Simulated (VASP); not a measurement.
# BePd (P4mm) in VASP: notebook

BePd is run at these levels: PBEsol; tasks: single point.

All numbers are computed with VASP 6.6.1; they aren't measurements. Logs are shortened: lines on timing, memory, paths and dates and some standing lists are left out, and cuts for length are marked.

### Step 1. The cell of the first run

Symmetry: P4mm, No. 99, tetragonal system. The conventional cell has a = 2.813 Å, b = 2.813 Å, c = 2.813 Å, α = 90.00°, β = 90.00°, γ = 90.00°. Be (site symmetry 4mm) has 8 Pd at 2.33 to 2.56 Å and 6 Be at 2.81 Å within 3.1 Å. Pd (site symmetry 4mm) has 8 Be at 2.33 to 2.56 Å and 6 Pd at 2.81 Å within 3.1 Å.

### Step 2. Single point, PBEsol (all Pd atoms moved -0.200 Å, as atom 2 along Cartesian [1 0 0])

File INCAR:

```
SYSTEM = BePd
PREC = Accurate
ENCUT = 520
EDIFF = 1E-7
ISMEAR = 0
SIGMA = 0.15
LREAL = .FALSE.
LASPH = .TRUE.
NELM = 100
ALGO = Fast
ISIF = 2
LWAVE = .FALSE.
LCHARG = .TRUE.
GGA = PS
LELF = .TRUE.
LVHAR = .TRUE.
NBANDS = 13
```

File KPOINTS:

```
regular mesh
0
G
  16 16 16
  0 0 0
```

File POSCAR:

```
BePd
1.0
    2.8130000000      0.0000000000      0.0000000000
    0.0000000000      2.8130000000      0.0000000000
    0.0000000000      0.0000000000      2.8130000000
Be Pd
1 1
Direct
    0.0000000000      0.0000000000      0.0000000000
    0.4289015286      0.5000000000      0.5000000000
```

Potentials or basis: VASP PAW PBE potentials, release 64 (Be, Pd).

The run is started by

```bash
cat potpaw_PBE.64/Be/POTCAR potpaw_PBE.64/Pd/POTCAR > POTCAR
mpirun -np 1 vasp_std > vasp.out
```

OUTCAR:

```text
SYSTEM = BePd
   PREC = Accurate
   ENCUT = 520
   EDIFF = 1E-7
   ISMEAR = 0
   LREAL = .FALSE.
   LASPH = .TRUE.
   NELM = 100
   ISIF = 2
   GGA = PS

 ion  position               nearest neighbor table
   1  0.000  0.000  0.000-   2 2.33   2 2.33   2 2.33   2 2.33   2 2.56   2 2.56   2 2.56   2 2.56

   2  0.429  0.500  0.500-   1 2.33   1 2.33   1 2.33   1 2.33   1 2.56   1 2.56   1 2.56   1 2.56

  LATTYP: Found a simple cubic cell.
 ALAT       =     2.8130000000

  Lattice vectors:

 A1 = (   2.8130000000,   0.0000000000,   0.0000000000)
 A2 = (   0.0000000000,   2.8130000000,   0.0000000000)
 A3 = (   0.0000000000,   0.0000000000,   2.8130000000)

Analysis of symmetry for initial positions (statically):
=====================================================================
 Subroutine PRICEL returns:
 Original cell was already a primitive cell.

 Routine SETGRP: Setting up the symmetry group for a
 simple cubic supercell.

 Subroutine GETGRP returns: Found  8 space group operations
 (whereof  8 operations were pure point group operations)
 out of a pool of 48 trial point group operations.

The static configuration has the point symmetry C_4v.

Analysis of symmetry for dynamics (positions and initial velocities):
=====================================================================
 Subroutine PRICEL returns:
 Original cell was already a primitive cell.

 Routine SETGRP: Setting up the symmetry group for a
 simple cubic supercell.

 Subroutine GETGRP returns: Found  8 space group operations
 (whereof  8 operations were pure point group operations)
 out of a pool of 48 trial point group operations.

The dynamic configuration has the point symmetry C_4v.

 Subroutine INISYM returns: Found  8 space group operations
 (whereof  8 operations are pure point group operations),
 and found     1 'primitive' translations

----------------------------------------------------------------------------------------

                                     Primitive cell

  volume of cell :      22.2592

  direct lattice vectors                    reciprocal lattice vectors
     2.813000000  0.000000000  0.000000000     0.355492357  0.000000000  0.000000000
     0.000000000  2.813000000  0.000000000     0.000000000  0.355492357  0.000000000
     0.000000000  0.000000000  2.813000000     0.000000000  0.000000000  0.355492357

  length of vectors
     2.813000000  2.813000000  2.813000000     0.355492357  0.355492357  0.355492357

  position of ions in fractional coordinates (direct lattice)
     0.000000000  0.000000000  0.000000000
     0.428901529  0.500000000  0.500000000

  ion indices of the primitive-cell ions
   primitive index   ion index
                 1           1
                 2           2

----------------------------------------------------------------------------------------

 KPOINTS: regular mesh

Automatic generation of k-mesh.
 Grid dimensions read from file:
 generate k-points for:   16   16   16

 Generating k-lattice:

  Cartesian coordinates                     Fractional coordinates (reciprocal lattice)
     0.022218272  0.000000000  0.000000000     0.062500000  0.000000000  0.000000000
     0.000000000  0.022218272  0.000000000     0.000000000  0.062500000  0.000000000
     0.000000000  0.000000000  0.022218272     0.000000000  0.000000000  0.062500000

  Length of vectors
     0.022218272  0.022218272  0.022218272

  Shift w.r.t. Gamma in fractional coordinates (k-lattice)
     0.000000000  0.000000000  0.000000000

 Subroutine IBZKPT returns following result:
 ===========================================

 Found    405 irreducible k-points:

 Following reciprocal coordinates:
            Coordinates               Weight
  0.000000  0.000000  0.000000      1.000000
  0.062500  0.000000  0.000000      2.000000
  0.000000  0.062500  0.000000      4.000000
  0.125000  0.000000  0.000000      2.000000
  0.000000  0.125000  0.000000      4.000000
  0.187500  0.000000  0.000000      2.000000
[... 16 lines left out ...]
  0.187500  0.062500  0.000000      8.000000
  0.000000  0.187500  0.062500      8.000000
 [... further k-points ...]
   k-points           NKPTS =    405   k-points in BZ     NKDIM =    405   number of bands    NBANDS=     13
   number of dos      NEDOS =    301   number of ions     NIONS =      2
   total plane-waves  NPLWV =  13824
   dimension x,y,z NGX =    24 NGY =   24 NGZ =   24
   dimension x,y,z NGXF=    48 NGYF=   48 NGZF=   48
   ions per type =               1   1
   NGX,Y,Z   is equivalent  to a cutoff of  14.18, 14.18, 14.18 a.u.
   NGXF,Y,Z  is equivalent  to a cutoff of  28.37, 28.37, 28.37 a.u.
 SYSTEM =  BePd
   PREC   = accura    normal or accurate (medium, high low for compatibility)
   ISTART =      0    job   : 0-new  1-cont  2-samecut
   ICHARG =      2    charge: 1-file 2-atom 10-const
   ISPIN  =      1    spin polarized calculation?
   LNONCOLLINEAR =      F non collinear calculations
   LSORBIT =      F    spin-orbit coupling
   LASPH  =      T    aspherical Exc in radial PAW
   ENCUT  =  520.0 eV  38.22 Ry    6.18 a.u.   5.23  5.23  5.23*2*pi/ulx,y,z
   NELM   =    100;   NELMIN=  2; NELMDL= -5     # of ELM steps
   EDIFF  = 0.1E-06   stopping-criterion for ELM
   LREAL  =      F    real-space projection
   EDIFFG = 0.1E-05   stopping-criterion for IOM
   NSW    =      0    number of steps for IOM
   IBRION =     -1    ionic relax: 0-MD 1-quasi-New 2-CG
   NFREE  =      0    steps in history (QN), initial steepest desc. (CG)
   ISIF   =      2    stress and relaxation
   ISYM   =      2    0-nonsym 1-usesym 2-fastsym
   POTIM  = 0.5000    time-step for ionic-motion
   TEBEG  =    0.0;   TEEND  =   0.0 temperature during run
   PSTRESS=    0.0 pullay stress
   NELECT =      12.0000    total number of electrons
   NUPDOWN=      -1.0000    fix difference up-down
   EMIN   =  10.00;   EMAX   =-10.00  energy-range for DOS
   EFERMI =   0.00;   METHOD = LEGACY
   ISMEAR =     0;   SIGMA  =   0.15  broadening in eV -4-tet -1-fermi 0-gaus
   EFERMI_NEDOS =   21; number of points for ismear=-14 and -15
   IALGO  =     68    algorithm
   IMIX   =      4    mixing-type and parameters
     AMIX     =   0.40;   BMIX     =  1.00
     AMIX_MAG =   1.60;   BMIX_MAG =  1.00
  volume/ion in A,a.u.               =      11.13        75.11
  Fermi-wavevector in a.u.,A,eV,Ry     =   1.332393  2.517857 24.154012  1.775270
  Thomas-Fermi vector in A             =   2.461331
   LORBIT       =      0    0 simple, 1 ext, 2 COOP (PROOUT), +10 PAW based schemes
   GGA     = PS    functional components
   LHFCALC =     F    Hartree Fock is set to
   AEXX    =    0.0000 exact exchange contribution
   IVDW    =     0    specifies the selected vdW correction
   LEPSILON=     F    determine dielectric tensor
   LRPA    =     F    only Hartree local field effects (RPA)
 non-spin polarized calculation
 RMM-DIIS sequential band-by-band and
 Gauss-broadening in eV      SIGMA  =   0.15
  energy-cutoff  :      520.00
  volume of cell :       22.26
 maximum number of plane-waves:       624
 NGX is ok and might be reduce to    24
   NGX = 11   NGY = 11   NGZ = 11

 number of electron      12.0000001 magnetization

 Free energy of the ion-electron system (eV)
  ---------------------------------------------------
  ext. energy  EPLUGINS =         0.00000000
  ---------------------------------------------------
  free energy    TOTEN  =       -11.12770860 eV

  energy without entropy =      -11.11870742  energy(sigma->0) =      -11.12320801

 E-fermi :   9.7916     XC(G=0): -12.4942

 val. band max:        9.7888943729   @ k =   0.5000   0.1875   0.0625
 cond. band min:       9.7961637357   @ k =   0.2500   0.1250   0.5000
 fundamental gap:      0.0072693628
 Fermi energy:         9.7916073965

 k-point     1 :       0.0000    0.0000    0.0000
  band No.  band energies     occupation
      1       0.1074      2.00000
      2       4.1172      2.00000
      3       4.1325      2.00000
      4       7.3995      2.00000
      5       7.4158      2.00000
      6       7.4158      2.00000
      7      15.1915      0.00000
      8      15.1915      0.00000
      9      15.5012      0.00000
     10      23.5902      0.00000
     11      24.1270      0.00000
     12      26.2303      0.00000
     13      33.0608      0.00000

 k-point     2 :       0.0625    0.0000    0.0000
  band No.  band energies     occupation
      1       0.1821      2.00000
      2       4.1496      2.00000
      3       4.1576      2.00000
      4       7.3418      2.00000
      5       7.3418      2.00000
      6       7.4048      2.00000
      7      15.1697      0.00000
      8      15.3320      0.00000
      9      15.3320      0.00000
     10      23.9593      0.00000
     11      24.0002      0.00000
     12      26.2311      0.00000
     13      32.8925      0.00000

 k-point     3 :       0.0000    0.0625    0.0000
  band No.  band energies     occupation
      1       0.1832      2.00000
      2       4.1379      2.00000
      3       4.1695      2.00000
      4       7.3144      2.00000
      5       7.3455      2.00000
      6       7.4292      2.00000
      7      14.8569      0.00000
      8      15.3386      0.00000
      9      15.6717      0.00000
     10      23.5257      0.00000
     11      24.3302      0.00000
     12      26.3033      0.00000
     13      32.8750      0.00000
[... 305 lines left out ...]
 k-point    23 :       0.1875    0.0625    0.0000
  band No.  band energies     occupation
      1       0.8212      2.00000
      2       4.3065      2.00000
      3       4.4782      2.00000
      4       6.7902      2.00000
      5       6.8687      2.00000
      6       7.3819      2.00000
      7      13.3709      0.00000
      8      16.0616      0.00000
      9      16.4561      0.00000
     10      23.3631      0.00000
     11      25.3975      0.00000
     12      26.7190      0.00000
     13      30.1866      0.00000

 k-point    24 :       0.0000    0.1875    0.0625
  band No.  band energies     occupation
      1       0.8317      2.00000
      2       4.3041      2.00000
      3       4.4814      2.00000
      4       6.7354      2.00000
      5       6.8972      2.00000
      6       7.4101      2.00000
      7      13.2022      0.00000
      8      16.0525      0.00000
      9      16.7536      0.00000
     10      22.9722      0.00000
     11      25.1395      0.00000
     12      27.2733      0.00000
     13      29.8717      0.00000

 [... further k-points ...]
[... 5 lines left out ...]
  --------------------------------------------------------------------------------------
  -------------------------------------------------------------------------------------
  Total       -0.3241307      0.0196182      0.0196182      0.0000000      0.0000000      0.0000000
  in kB      -23.3303651      1.4120820      1.4120820      0.0000000      0.0000000      0.0000000
  external PRESSURE =      -6.8354004 kB  Pullay stress =       0.0000000 kB

 VOLUME and BASIS-vectors are now :
 -----------------------------------------------------------------------------
  energy-cutoff  :      520.00
  volume of cell :       22.26
      direct lattice vectors                 reciprocal lattice vectors
     2.813000000  0.000000000  0.000000000     0.355492357  0.000000000  0.000000000
     0.000000000  2.813000000  0.000000000     0.000000000  0.355492357  0.000000000
     0.000000000  0.000000000  2.813000000     0.000000000  0.000000000  0.355492357

 POSITION                                       TOTAL-FORCE (eV/Angst)
 -----------------------------------------------------------------------------------
      0.00000      0.00000      0.00000        -0.839394      0.000000     -0.000000
      1.20650      1.40650      1.40650         0.839394     -0.000000      0.000000
 -----------------------------------------------------------------------------------
    total drift:                                0.000446      0.000000     -0.000001

  FREE ENERGIE OF THE ION-ELECTRON SYSTEM (eV)
  ---------------------------------------------------
  free  energy   TOTEN  =       -11.1277086048 eV

  energy  without entropy=      -11.1187074226  energy(sigma->0) =      -11.12320801
```

Wall time 91 s (1 thread of Intel Xeon 8259CL, shared host); peak memory 0.24 GiB.

What came out:

- Free energy: -11.1277 eV
- Pressure: -0.7 GPa
- Largest force: 0.839 eV/Å
- Band gap on the k mesh: zero (bands 6 and 7 overlap by 5.79 eV)

Forces on the atoms (eV/Å):
```
Be  -0.839  0.000  0.000
Pd   0.839  0.000  0.000
```

Stress tensor (GPa, compression positive):
```
-2.33  0.00  0.00
 0.00  0.14  0.00
 0.00  0.00  0.14
```

Caveat: the cell differs from its parent crystal (all Pd atoms moved -0.200 Å, as atom 2 along Cartesian [1 0 0]); the PAW data sets were made with another functional, which shifts forces and pressure a little.

### Step 3. Single point, PBEsol (all Pd atoms moved +0.150 Å, as atom 2 along Cartesian [1 0 0])

File INCAR:

```
SYSTEM = BePd
PREC = Accurate
ENCUT = 520
EDIFF = 1E-6
ISMEAR = 0
SIGMA = 0.15
LREAL = .FALSE.
LASPH = .TRUE.
NELM = 80
ALGO = Normal
ISIF = 2
LWAVE = .FALSE.
LCHARG = .FALSE.
GGA = PS
NBANDS = 13
```

File KPOINTS:

```
Automatic mesh
0
G
  16 16 16
  0 0 0
```

Edit POSCAR of step 2 so:

```diff
@@ -9,2 +9,2 @@
     0.0000000000      0.0000000000      0.0000000000
-    0.4289015286      0.5000000000      0.5000000000
+    0.5533238535      0.5000000000      0.5000000000
```

Potentials or basis: VASP PAW PBE potentials, release 64 (Be, Pd).

The run is started by

```bash
cat potpaw_PBE.64/Be/POTCAR potpaw_PBE.64/Pd/POTCAR > POTCAR
mpirun -np 1 vasp_std > vasp.out
```

Wall time 65 s (1 thread of Intel Xeon 8259CL, shared host); peak memory 0.25 GiB.

It converged, with:

| Item | Value |
| --- | --- |
| Free energy | -11.1644 eV |
| Pressure | -1.6 GPa |
| Largest force | 0.628 eV/Å |
| Band gap on the k mesh | zero (bands 6 and 7 overlap by 5.89 eV) |

Forces in eV/Å, atoms in the order of the input:
```
Be   0.628  0.000  0.000
Pd  -0.628  0.000  0.000
```

Stress tensor (GPa, compression positive):
```
-2.57  0.00  0.00
 0.00 -1.18  0.00
 0.00  0.00 -1.18
```

Levels at points of the mesh, in eV from the Fermi level:
| k point | band 4 | band 5 | band 6 | band 7 | band 8 | band 9 |
| --- | --- | --- | --- | --- | --- | --- |
| (0.00, 0.00, 0.00) | -2.37 | -2.36 | -2.36 | 5.39 | 5.39 | 5.56 |
| (0.50, 0.00, 0.00) | -3.89 | -3.89 | -2.23 | 0.01 | 10.11 | 10.11 |
| (0.00, 0.50, 0.00) | -3.94 | -3.85 | -2.21 | -0.05 | 9.53 | 10.27 |
| (0.50, 0.50, 0.00) | -3.36 | -1.85 | -1.79 | -1.31 | 5.39 | 5.98 |
| (0.00, 0.50, 0.50) | -3.44 | -1.78 | -1.78 | -1.31 | 5.43 | 5.96 |
| (0.50, 0.50, 0.50) | -1.24 | -1.23 | 4.55 | 5.20 | 5.20 | 5.59 |

Caveat: the cell differs from its parent crystal (all Pd atoms moved +0.150 Å, as atom 2 along Cartesian [1 0 0]); the PAW data sets were made with another functional, which shifts forces and pressure a little.

### Step 4. Single point, PBEsol (all Pd atoms moved +0.175 Å, as atom 2 along Cartesian [1 0 0])

File INCAR:

```
SYSTEM = BePd
PREC = Accurate ; ENCUT = 520
EDIFF = 1E-6 ; ISMEAR = 0
SIGMA = 0.15 ; LREAL = .FALSE.
LASPH = .TRUE. ; NELM = 80
ALGO = Fast ; ISIF = 2
LWAVE = .FALSE. ; LCHARG = .TRUE.
GGA = PS ; LELF = .TRUE.
LVHAR = .TRUE. ; NBANDS = 13
```

KPOINTS is that of step 3.

Edit POSCAR of step 3 so:

```diff
@@ -9,2 +9,2 @@
     0.0000000000      0.0000000000      0.0000000000
-    0.5533238535      0.5000000000      0.5000000000
+    0.5622111625      0.5000000000      0.5000000000
```

The run is started by

```bash
cat potpaw_PBE.64/Be/POTCAR potpaw_PBE.64/Pd/POTCAR > POTCAR
mpirun -np 1 vasp_std > vasp.out
```

Wall time 83 s (1 thread of Intel Xeon 8259CL, shared host); peak memory 0.25 GiB.

Results (log left out):

| Item | Value |
| --- | --- |
| Free energy | -11.1474 eV |
| Pressure | -1.2 GPa |
| Largest force | 0.734 eV/Å |
| Band gap on the k mesh | zero (bands 6 and 7 overlap by 5.84 eV) |

Forces on the atoms (eV/Å):
```
Be   0.734  0.000  0.000
Pd  -0.734  0.000  0.000
```

Stress tensor (GPa, compression positive):
```
-2.44  0.00  0.00
 0.00 -0.54  0.00
 0.00  0.00 -0.54
```

Levels at points of the mesh, in eV from the Fermi level:
| k point | band 3 | band 4 | band 5 | band 6 | band 7 | band 8 | band 9 | band 10 |
| --- | --- | --- | --- | --- | --- | --- | --- | --- |
| (0.00, 0.00, 0.00) | -5.65 | -2.38 | -2.37 | -2.37 | 5.39 | 5.39 | 5.63 | 13.91 |
| (0.50, 0.00, 0.00) | -4.69 | -3.89 | -3.89 | -2.24 | 0.02 | 10.07 | 10.07 | 11.46 |
| (0.00, 0.50, 0.00) | -4.72 | -3.95 | -3.83 | -2.21 | -0.06 | 9.36 | 10.29 | 12.15 |
| (0.50, 0.50, 0.00) | -3.43 | -3.36 | -1.85 | -1.76 | -1.32 | 5.38 | 5.95 | 8.91 |
| (0.00, 0.50, 0.50) | -3.47 | -3.47 | -1.76 | -1.76 | -1.32 | 5.42 | 5.93 | 9.16 |
| (0.50, 0.50, 0.50) | -6.40 | -1.25 | -1.24 | 4.49 | 5.11 | 5.11 | 5.61 | 7.13 |

Caveat: the cell differs from its parent crystal (all Pd atoms moved +0.175 Å, as atom 2 along Cartesian [1 0 0]); the PAW data sets were made with another functional, which shifts forces and pressure a little.

### Step 5. The runs side by side

```csv
cell,gap on the mesh (eV),pressure (GPa),largest force (eV/Å)
"as given, atomic positions A",none,-0.7,0.84
"as given, atomic positions B",none,-1.6,0.63
"as given, atomic positions C",none,-1.2,0.73
```

Alike in all rows: task single point; level PBEsol; potentials or basis VASP PAW PBE potentials, release 64 (Be, Pd); no spin polarisation; k mesh 16 × 16 × 16; cutoff (eV) 520; smearing gaussian 0.15 eV.

Caveats: the PAW data sets were made with another functional, which shifts forces and pressure a little.

Total energies depend on the potentials used, so only differences within one code and one set of settings carry meaning.
